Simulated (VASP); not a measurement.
# HgTe, energy along a vibration (SMASS = -2): which settings are enough?

HgTe, F-43m (no. 216), atoms displaced along the mode, 2 atoms in the cell. R2SCAN, energy along a line of displacements; PAW potentials Hg, Te (PBE set). VASP 6.6.1.

Wanted: harmonic frequency within 1 %.

Space group without the displacement: F-43m (no. 216); Mode: optical mode at Gamma along x.

POSCAR of the starting run:
```
HgTe
1.0
    0.0000000000      3.2145000000      3.2145000000
    3.2145000000      0.0000000000      3.2145000000
    3.2145000000      3.2145000000      0.0000000000
Hg Te
1 1
Direct
    0.0048380377     -0.0048380377     -0.0048380377
    0.2423944228      0.2576055772      0.2576055772

    0.0077759360   0.0000000000   0.0000000000
   -0.0122240640   0.0000000000   0.0000000000
```

The series start from k mesh: 4 × 4 × 4; Cutoff (eV): 310; Step along the mode (Å): 0.02; Precision and projection: Accurate, reciprocal space. Each series keeps the choices made before it, and each single choice may use up half of a tolerance.

## k mesh

| k mesh | Harmonic frequency (THz) | Time (s) |
|---|---|---|
| 2 × 2 × 2 | 3.389 | 88 |
| 3 × 3 × 3 | 3.444 | 126 |
| 4 × 4 × 4 | 3.506 | 230 |
| 5 × 5 × 5 | 3.538 | 366 |
| 7 × 7 × 7 (reference) | 3.561 | 856 |

## Cutoff (eV)

| Cutoff (eV) | Harmonic frequency (THz) | Time (s) |
|---|---|---|
| 170 | 3.587 | 388 |
| 200 | 3.499 | 353 |
| 240 | 3.547 | 348 |
| 280 | 3.556 | 887 |
| 310 | 3.561 | 856 |
| 360 (reference) | 3.562 | 913 |

## Question

The rows run from the loosest to the tightest. For each series: choose the loosest value from which every tighter one stays within half of the tolerance.

## Answer

- k mesh: 7 × 7 × 7, the tightest run, since the next looser one is off by more than half of the tolerance (convergence isn't shown beyond it)
- Cutoff (eV): 240

Also changed on the way: Step along the mode (Å): 0.08.

## All choices together

| Input | Harmonic frequency (THz) | Time (s) |
|---|---|---|
| defaults on a coarse mesh (naive) | 3.52 | 18 |
| chosen settings | 3.542 | 524 |
| reference settings throughout | 3.563 | 1003 |

The chosen settings stay within the tolerance of the reference run, but the reference itself isn't shown to be converged in: k mesh.

## The input

INCAR:
```
METAGGA  = R2SCAN         # meta-GGA
LMIXTAU  = T            
PREC     = Accurate       # precision mode
ENCUT    = 240            # plane-wave cutoff, eV
EDIFF    = 1E-7           # SCF threshold, eV
ALGO     = Normal         # electronic algorithm
LREAL    = F              # projectors in reciprocal space
LASPH    = T              # aspherical terms in the spheres
ISMEAR   = 0              # smearing method
SIGMA    = 0.03           # smearing width, eV
ISYM     = 0            
LWAVE    = F              # write WAVECAR
LCHARG   = F              # write CHGCAR
IBRION   = 0              # ionic algorithm
SMASS    = -2           
POTIM    = 1              # step
NSW      = 9              # ionic steps
NELMIN   = 4            
IWAVPR   = 11           
KPAR     = 2             
```

KPOINTS:
```
Automatic mesh
0
Gamma
  7 7 7
  0 0 0
```

POSCAR:
```
HgTe
1.0
    0.0000000000      3.2145000000      3.2145000000
    3.2145000000      0.0000000000      3.2145000000
    3.2145000000      3.2145000000      0.0000000000
Hg Te
1 1
Direct
    0.0193521507     -0.0193521507     -0.0193521507
    0.2195776912      0.2804223088      0.2804223088

    0.0311037441   0.0000000000   0.0000000000
   -0.0488962559   0.0000000000   0.0000000000
```

Commands:
```
cat potpaw_PBE.64/Hg/POTCAR potpaw_PBE.64/Te/POTCAR > POTCAR
mpirun -np 2 vasp_std > vasp.out
```

The chosen input took VASP 6.6.1 524 s on 2 cores (Intel Xeon Platinum 8259CL @ 2.50GHz (Skylake/Cascade Lake)), a shared host.

## An input that fails: POTIM multiplies the typed steps tenfold

It runs to its end, but against the unchanged starting input it is off by 820 % in the harmonic frequency.

Changes against the starting input:
```
- POTIM = 1
+ POTIM = 10
```
